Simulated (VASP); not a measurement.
# LaAg (Pm-3m) in VASP: a series of runs

The runs below take LaAg through single point, with PBEsol+D3(BJ).

Everything below comes from runs of VASP 6.6.1. Logs are shortened: lines on timing, memory, paths and dates and some standing lists are left out, and cuts for length are marked.

## 1. The cell of the first run

The structure is cubic, space group Pm-3m (No. 221). Conventional cell: a = 3.760 Å, b = 3.760 Å, c = 3.760 Å, α = 90.00°, β = 90.00°, γ = 90.00°. La (site symmetry m-3m) has 8 Ag at 3.26 Å and 6 La at 3.76 Å within 4.3 Å. Ag (site symmetry m-3m) has 8 La at 3.26 Å and 6 Ag at 3.76 Å within 4.3 Å.

## 2. Single point, PBEsol+D3(BJ), non-collinear spin, zero start, spin-orbit coupling

The input, INCAR:

```
SYSTEM = LaAg
  PREC = Accurate
  ENCUT = 500
  EDIFF = 1E-6
  ISMEAR = -1
  SIGMA = 0.1
  LREAL = .False.
  LASPH = .True.
  NELM = 200
  ALGO = Normal
  ISIF = 2
  LWAVE = .False.
  LCHARG = .False.
  MAGMOM = 0 0 0 0 0 0
  LORBIT = 11
  LSORBIT = .True.
  GGA_COMPAT = .False.
  LORBMOM = .True.
  LMAXMIX = 6
  GGA = PS
  IVDW = 12
  NBANDS = 34
```

The input, KPOINTS:

```
Automatic mesh
0
Gamma
  6 6 6
  0 0 0
```

The input, POSCAR:

```
LaAg
1.0
    3.7600000000      0.0000000000      0.0000000000
    0.0000000000      3.7600000000      0.0000000000
    0.0000000000      0.0000000000      3.7600000000
La Ag
1 1
Direct
    0.5000000000      0.5000000000      0.5000000000
    0.0000000000      0.0000000000      0.0000000000
```

Potentials or basis: VASP PAW PBE potentials, release 64 (La, Ag).

On the command line:

```
cat potpaw_PBE.64/La/POTCAR potpaw_PBE.64/Ag/POTCAR > POTCAR
mpirun -np 1 vasp_ncl > vasp.out
```

OUTCAR:

```text
SYSTEM = LaAg
   PREC = Accurate
   ENCUT = 500
   EDIFF = 1E-6
   ISMEAR = -1
   LREAL = .False.
   LASPH = .True.
   NELM = 200
   ISIF = 2
   LORBIT = 11
   LSORBIT = .True.
   GGA = PS
   IVDW = 12
 IVDW          = 12

 ion  position               nearest neighbor table
   1  0.500  0.500  0.500-   2 3.26   2 3.26   2 3.26   2 3.26   2 3.26   2 3.26   2 3.26   2 3.26

   2  0.000  0.000  0.000-   1 3.26   1 3.26   1 3.26   1 3.26   1 3.26   1 3.26   1 3.26   1 3.26

  LATTYP: Found a simple cubic cell.
 ALAT       =     3.7600000000

  Lattice vectors:

 A1 = (   3.7600000000,   0.0000000000,   0.0000000000)
 A2 = (   0.0000000000,   3.7600000000,   0.0000000000)
 A3 = (   0.0000000000,   0.0000000000,   3.7600000000)

Analysis of symmetry for initial positions (statically):
=====================================================================
 Subroutine PRICEL returns:
 Original cell was already a primitive cell.

 Routine SETGRP: Setting up the symmetry group for a
 simple cubic supercell.

 Subroutine GETGRP returns: Found 48 space group operations
 (whereof 48 operations were pure point group operations)
 out of a pool of 48 trial point group operations.

The static configuration has the point symmetry O_h .

Analysis of symmetry for dynamics (positions and initial velocities):
=====================================================================
 Subroutine PRICEL returns:
 Original cell was already a primitive cell.

 Routine SETGRP: Setting up the symmetry group for a
 simple cubic supercell.

 Subroutine GETGRP returns: Found 48 space group operations
 (whereof 48 operations were pure point group operations)
 out of a pool of 48 trial point group operations.

The dynamic configuration has the point symmetry O_h .

Analysis of structural, dynamic, and magnetic symmetry:
=====================================================================
 Subroutine PRICEL returns:
 Original cell was already a primitive cell.

 Routine SETGRP: Setting up the symmetry group for a
 simple cubic supercell.

 Subroutine GETGRP returns: Found 48 space group operations
 (whereof 48 operations were pure point group operations)
 out of a pool of 48 trial point group operations.

The overall configuration has the point symmetry O_h .

 Subroutine INISYM returns: Found 48 space group operations
 (whereof 48 operations are pure point group operations),
 and found     1 'primitive' translations

----------------------------------------------------------------------------------------

                                     Primitive cell

  volume of cell :      53.1574

  direct lattice vectors                    reciprocal lattice vectors
     3.760000000  0.000000000  0.000000000     0.265957447  0.000000000  0.000000000
     0.000000000  3.760000000  0.000000000     0.000000000  0.265957447  0.000000000
     0.000000000  0.000000000  3.760000000     0.000000000  0.000000000  0.265957447

  length of vectors
     3.760000000  3.760000000  3.760000000     0.265957447  0.265957447  0.265957447

  position of ions in fractional coordinates (direct lattice)
     0.500000000  0.500000000  0.500000000
     0.000000000  0.000000000  0.000000000

  ion indices of the primitive-cell ions
   primitive index   ion index
                 1           1
                 2           2

----------------------------------------------------------------------------------------

 KPOINTS: Automatic mesh

Automatic generation of k-mesh.
 Grid dimensions read from file:
 generate k-points for:    6    6    6

 Generating k-lattice:

  Cartesian coordinates                     Fractional coordinates (reciprocal lattice)
     0.044326241  0.000000000  0.000000000     0.166666667  0.000000000  0.000000000
     0.000000000  0.044326241  0.000000000     0.000000000  0.166666667  0.000000000
     0.000000000  0.000000000  0.044326241     0.000000000  0.000000000  0.166666667

  Length of vectors
     0.044326241  0.044326241  0.044326241

  Shift w.r.t. Gamma in fractional coordinates (k-lattice)
     0.000000000  0.000000000  0.000000000

 Subroutine IBZKPT returns following result:
 ===========================================

 Found     20 irreducible k-points:

 Following reciprocal coordinates:
[... 40 lines left out ...]
   LREAL  =      F    real-space projection
[... 7 lines left out ...]
   TEBEG  =    0.0;   TEEND  =   0.0 temperature during run
   PSTRESS=    0.0 pullay stress
   NELECT =      22.0000    total number of electrons
   NUPDOWN=      -1.0000    fix difference up-down
   EMIN   =  10.00;   EMAX   =-10.00  energy-range for DOS
   EFERMI =   0.00;   METHOD = LEGACY
   ISMEAR =    -1;   SIGMA  =   0.10  broadening in eV -4-tet -1-fermi 0-gaus
   EFERMI_NEDOS =   21; number of points for ismear=-14 and -15
   IALGO  =     38    algorithm
   IMIX   =      4    mixing-type and parameters
     AMIX     =   0.40;   BMIX     =  1.00
     AMIX_MAG =   1.60;   BMIX_MAG =  1.00
  volume/ion in A,a.u.               =      26.58       179.36
  Fermi-wavevector in a.u.,A,eV,Ry     =   1.220004  2.305473 20.251040  1.488409
  Thomas-Fermi vector in A             =   2.355236
   LORBIT       =     11    0 simple, 1 ext, 2 COOP (PROOUT), +10 PAW based schemes
   GGA     = PS    functional components
   LHFCALC =     F    Hartree Fock is set to
   AEXX    =    0.0000 exact exchange contribution
   IVDW    =    12    specifies the selected vdW correction
   LEPSILON=     F    determine dielectric tensor
   LRPA    =     F    only Hartree local field effects (RPA)
  energy-cutoff  :      500.00
  volume of cell :       53.16
 maximum number of plane-waves:      2752
 NGX is ok and might be reduce to    28
   NGX = 13   NGY = 13   NGZ = 13

 number of electron      22.0000000 magnetization       0.0000000      0.0000000      0.0000000

 number of electron      21.9999985 magnetization      -0.0000000     -0.0000000      0.0000000

 number of electron      21.9999985 magnetization       0.0000000      0.0000000     -0.0000000

 Free energy of the ion-electron system (eV)
  ---------------------------------------------------
  ext. energy  EPLUGINS =         0.00000000
  ---------------------------------------------------
  free energy    TOTEN  =        -9.44250874 eV

  energy without entropy =       -9.37097063  energy(sigma->0) =       -9.40673969

 E-fermi :   8.2397     XC(G=0): -10.6553

 val. band max:        8.2104740149   @ k =   0.3333   0.0000   0.0000
 cond. band min:       8.2942797233   @ k =   0.5000   0.5000   0.1667
 fundamental gap:      0.0838057084
 Fermi energy:         8.2396958147

 k-point     1 :       0.0000    0.0000    0.0000
  band No.  band energies     occupation
      1     -24.7243      1.00000
      2     -24.7243      1.00000
      3      -9.7133      1.00000
      4      -9.7133      1.00000
      5      -7.3153      1.00000
      6      -7.3153      1.00000
[... 729 lines left out ...]
     33      10.2848      0.00000
     34      10.3122      0.00000

------------------------ aborting loop because EDIFF is reached ----------------------------------------

 Edisp (eV)   -1.02935

 E8    (eV) :    -0.7545

  FORCE on cell =-STRESS in cart. coord.  units (eV):
  Direction    XX          YY          ZZ          XY          YZ          ZX
  --------------------------------------------------------------------------------------
  -------------------------------------------------------------------------------------
  Total      -1.11568    -1.11568    -1.11568     0.00000     0.00000     0.00000
  in kB     -33.62691   -33.62691   -33.62691     0.00000     0.00000     0.00000
  external pressure =      -33.63 kB  Pullay stress =        0.00 kB

 VOLUME and BASIS-vectors are now :
 -----------------------------------------------------------------------------
  energy-cutoff  :      500.00
  volume of cell :       53.16
      direct lattice vectors                 reciprocal lattice vectors
     3.760000000  0.000000000  0.000000000     0.265957447  0.000000000  0.000000000
     0.000000000  3.760000000  0.000000000     0.000000000  0.265957447  0.000000000
     0.000000000  0.000000000  3.760000000     0.000000000  0.000000000  0.265957447

 POSITION                                       TOTAL-FORCE (eV/Angst)
 -----------------------------------------------------------------------------------
      1.88000      1.88000      1.88000         0.000000      0.000000      0.000000
      0.00000      0.00000      0.00000         0.000000      0.000000      0.000000
 -----------------------------------------------------------------------------------
    total drift:                               -0.000000      0.000000      0.000000

  FREE ENERGIE OF THE ION-ELECTRON SYSTEM (eV)
  ---------------------------------------------------
  free  energy   TOTEN  =       -10.4718598410 eV

  energy  without entropy=      -10.4003217362  energy(sigma->0) =      -10.43609079

 orbital moment (x)

 # of ion     p       d       f       tot
 ------------------------------------------------
  1        -0.000   0.000   0.000   0.000
  2        -0.000   0.000   0.000   0.000
 ------------------------------------------------
           -0.000   0.000   0.000   0.000

 orbital moment (y)

 # of ion     p       d       f       tot
 ------------------------------------------------
  1        -0.000  -0.000   0.000   0.000
  2         0.000  -0.000   0.000  -0.000
 ------------------------------------------------
            0.000  -0.000   0.000  -0.000

 orbital moment (z)

 # of ion     p       d       f       tot
 ------------------------------------------------
  1         0.000   0.000   0.000   0.000
  2         0.000   0.000   0.000   0.000
 ------------------------------------------------
            0.000   0.000   0.000   0.000

 Spin-Orbit-Coupling matrix elements

 Ion:    1  E_soc:     -0.5966966
 l=   1
     0.0000000    -0.0984634    -0.0984634
    -0.0984634     0.0000000    -0.0984634
    -0.0984634    -0.0984634     0.0000000
 l=   2
     0.0000000    -0.0001830     0.0000000    -0.0001830    -0.0006680
    -0.0001830     0.0000000    -0.0005010    -0.0001830    -0.0001670
     0.0000000    -0.0005010     0.0000000    -0.0005010     0.0000000
    -0.0001830    -0.0001830    -0.0005010     0.0000000    -0.0001670
    -0.0006680    -0.0001670     0.0000000    -0.0001670     0.0000000
 l=   3
     0.0000000    -0.0000143     0.0000000     0.0000000     0.0000000    -0.0000123    -0.0000884
    -0.0000143     0.0000000    -0.0000238     0.0000000    -0.0000238    -0.0000381    -0.0000143
     0.0000000    -0.0000238     0.0000000    -0.0000560    -0.0000085    -0.0000287     0.0000000
     0.0000000     0.0000000    -0.0000560     0.0000000    -0.0000560     0.0000000     0.0000000
     0.0000000    -0.0000238    -0.0000085    -0.0000560     0.0000000    -0.0000287     0.0000000
    -0.0000123    -0.0000381    -0.0000287     0.0000000    -0.0000287     0.0000000    -0.0000123
    -0.0000884    -0.0000143     0.0000000     0.0000000     0.0000000    -0.0000123     0.0000000

 Ion:    2  E_soc:     -0.0559092
 l=   1
     0.0000000    -0.0018989    -0.0018989
    -0.0018989     0.0000000    -0.0018989
    -0.0018989    -0.0018989     0.0000000
 l=   2
     0.0000000    -0.0015526     0.0000000    -0.0015526    -0.0058666
    -0.0015526     0.0000000    -0.0044000    -0.0015526    -0.0014667
     0.0000000    -0.0044000     0.0000000    -0.0044000     0.0000000
    -0.0015526    -0.0015526    -0.0044000     0.0000000    -0.0014667
    -0.0058666    -0.0014667     0.0000000    -0.0014667     0.0000000
 l=   3
     0.0000000     0.0000000     0.0000000     0.0000000     0.0000000     0.0000000     0.0000000
     0.0000000     0.0000000     0.0000000     0.0000000     0.0000000     0.0000000     0.0000000
     0.0000000     0.0000000     0.0000000     0.0000000     0.0000000     0.0000000     0.0000000
     0.0000000     0.0000000     0.0000000     0.0000000     0.0000000     0.0000000     0.0000000
     0.0000000     0.0000000     0.0000000     0.0000000     0.0000000     0.0000000     0.0000000
     0.0000000     0.0000000     0.0000000     0.0000000     0.0000000     0.0000000     0.0000000
     0.0000000     0.0000000     0.0000000     0.0000000     0.0000000     0.0000000     0.0000000

 total charge

# of ion       s       p       d       f       tot
--------------------------------------------------
    1        2.083   5.591   0.741   0.109   8.524
    2        0.575   0.269   9.055   0.000   9.899
--------------------------------------------------
tot          2.657   5.860   9.796   0.109  18.423

 magnetization (x)

# of ion       s       p       d       f       tot
--------------------------------------------------
    1        0.000   0.000  -0.000   0.000  -0.000
    2        0.000   0.000   0.000   0.000   0.000
--------------------------------------------------
tot          0.000   0.000  -0.000   0.000   0.000

 magnetization (y)

# of ion       s       p       d       f       tot
--------------------------------------------------
    1       -0.000   0.000  -0.000  -0.000  -0.000
    2        0.000  -0.000  -0.000   0.000  -0.000
--------------------------------------------------
tot         -0.000  -0.000  -0.000  -0.000  -0.000

 magnetization (z)

# of ion       s       p       d       f       tot
--------------------------------------------------
    1       -0.000   0.000   0.000  -0.000   0.000
    2        0.000  -0.000  -0.000   0.000  -0.000
--------------------------------------------------
tot         -0.000  -0.000  -0.000  -0.000  -0.000
```

Wall time 72 s (1 thread of Intel Xeon (Emerald Rapids), shared host); peak memory 0.29 GiB.

Results:

| Quantity | Value |
| --- | --- |
| Free energy | -10.4719 eV |
| Pressure | -3.4 GPa |
| Net moment | 0.00 μB per cell |
| Valence electrons inside the program's atomic spheres | La 8.52; Ag 9.90 |
| Dispersion energy per atom | -0.515 eV |

Moments on the atoms (μB; x, y, z):
```
La  0.00 0.00 0.00
Ag  0.00 0.00 0.00
```

Caveat: three body term missing; the cell stands under tension; the PAW data sets were made with another functional, which shifts forces and pressure a little.

## 3. Single point, PBEsol+D3(BJ)

The input, INCAR:

```
PREC = Accurate ; ENCUT = 500
EDIFF = 1E-6 ; ISMEAR = -1
SIGMA = 0.1 ; LREAL = F
LASPH = T ; NELM = 200
ALGO = Normal ; ISIF = 2
LWAVE = F ; LCHARG = F
GGA = PS ; IVDW = 12
NBANDS = 18 ; GGA_COMPAT = F
LMAXMIX = 6
```

The input, KPOINTS:

```
regular mesh
0
Gamma
  6 6 6
```

POSCAR is that of step 2.

Potentials or basis: VASP PAW PBE potentials, release 64 (La, Ag).

On the command line:

```
cat potpaw_PBE.64/La/POTCAR potpaw_PBE.64/Ag/POTCAR > POTCAR
mpirun -np 1 vasp_std > vasp.out
```

Run time: 46 s. Hardware: 1 thread of Intel Xeon (Emerald Rapids), shared host; peak memory 0.18 GiB.

It converged, with:

```yaml
Free_energy: -10.1471 eV
Pressure: -3.3 GPa
Band_gap_on_the_k_mesh: zero (bands 11 and 12 overlap by 2.63 eV)
Dispersion_energy_per_atom: -0.515 eV
```

Levels at points of the mesh, in eV from the Fermi level:
```csv
k point,band 8,band 9,band 10,band 11,band 12,band 13,band 14,band 15
"(0.00, 0.00, 0.00)",-4.65,-4.65,-4.65,0.21,0.21,1.75,1.75,1.75
"(0.50, 0.00, 0.00)",-4.63,-4.59,-2.24,-1.72,-0.12,1.41,1.41,1.72
"(0.50, 0.50, 0.00)",-4.95,-4.26,-2.61,0.92,0.96,0.96,1.74,1.76
"(0.50, 0.50, 0.50)",-4.24,-4.24,-1.71,-1.71,-1.71,0.16,1.81,1.81
```

Caveat: three body term missing; the cell stands under tension; the PAW data sets were made with another functional, which shifts forces and pressure a little; spin-orbit coupling is left out, which moves the levels of the heavy elements.

The gap in the log of VASP goes by the Fermi energy; the results here count the filled bands.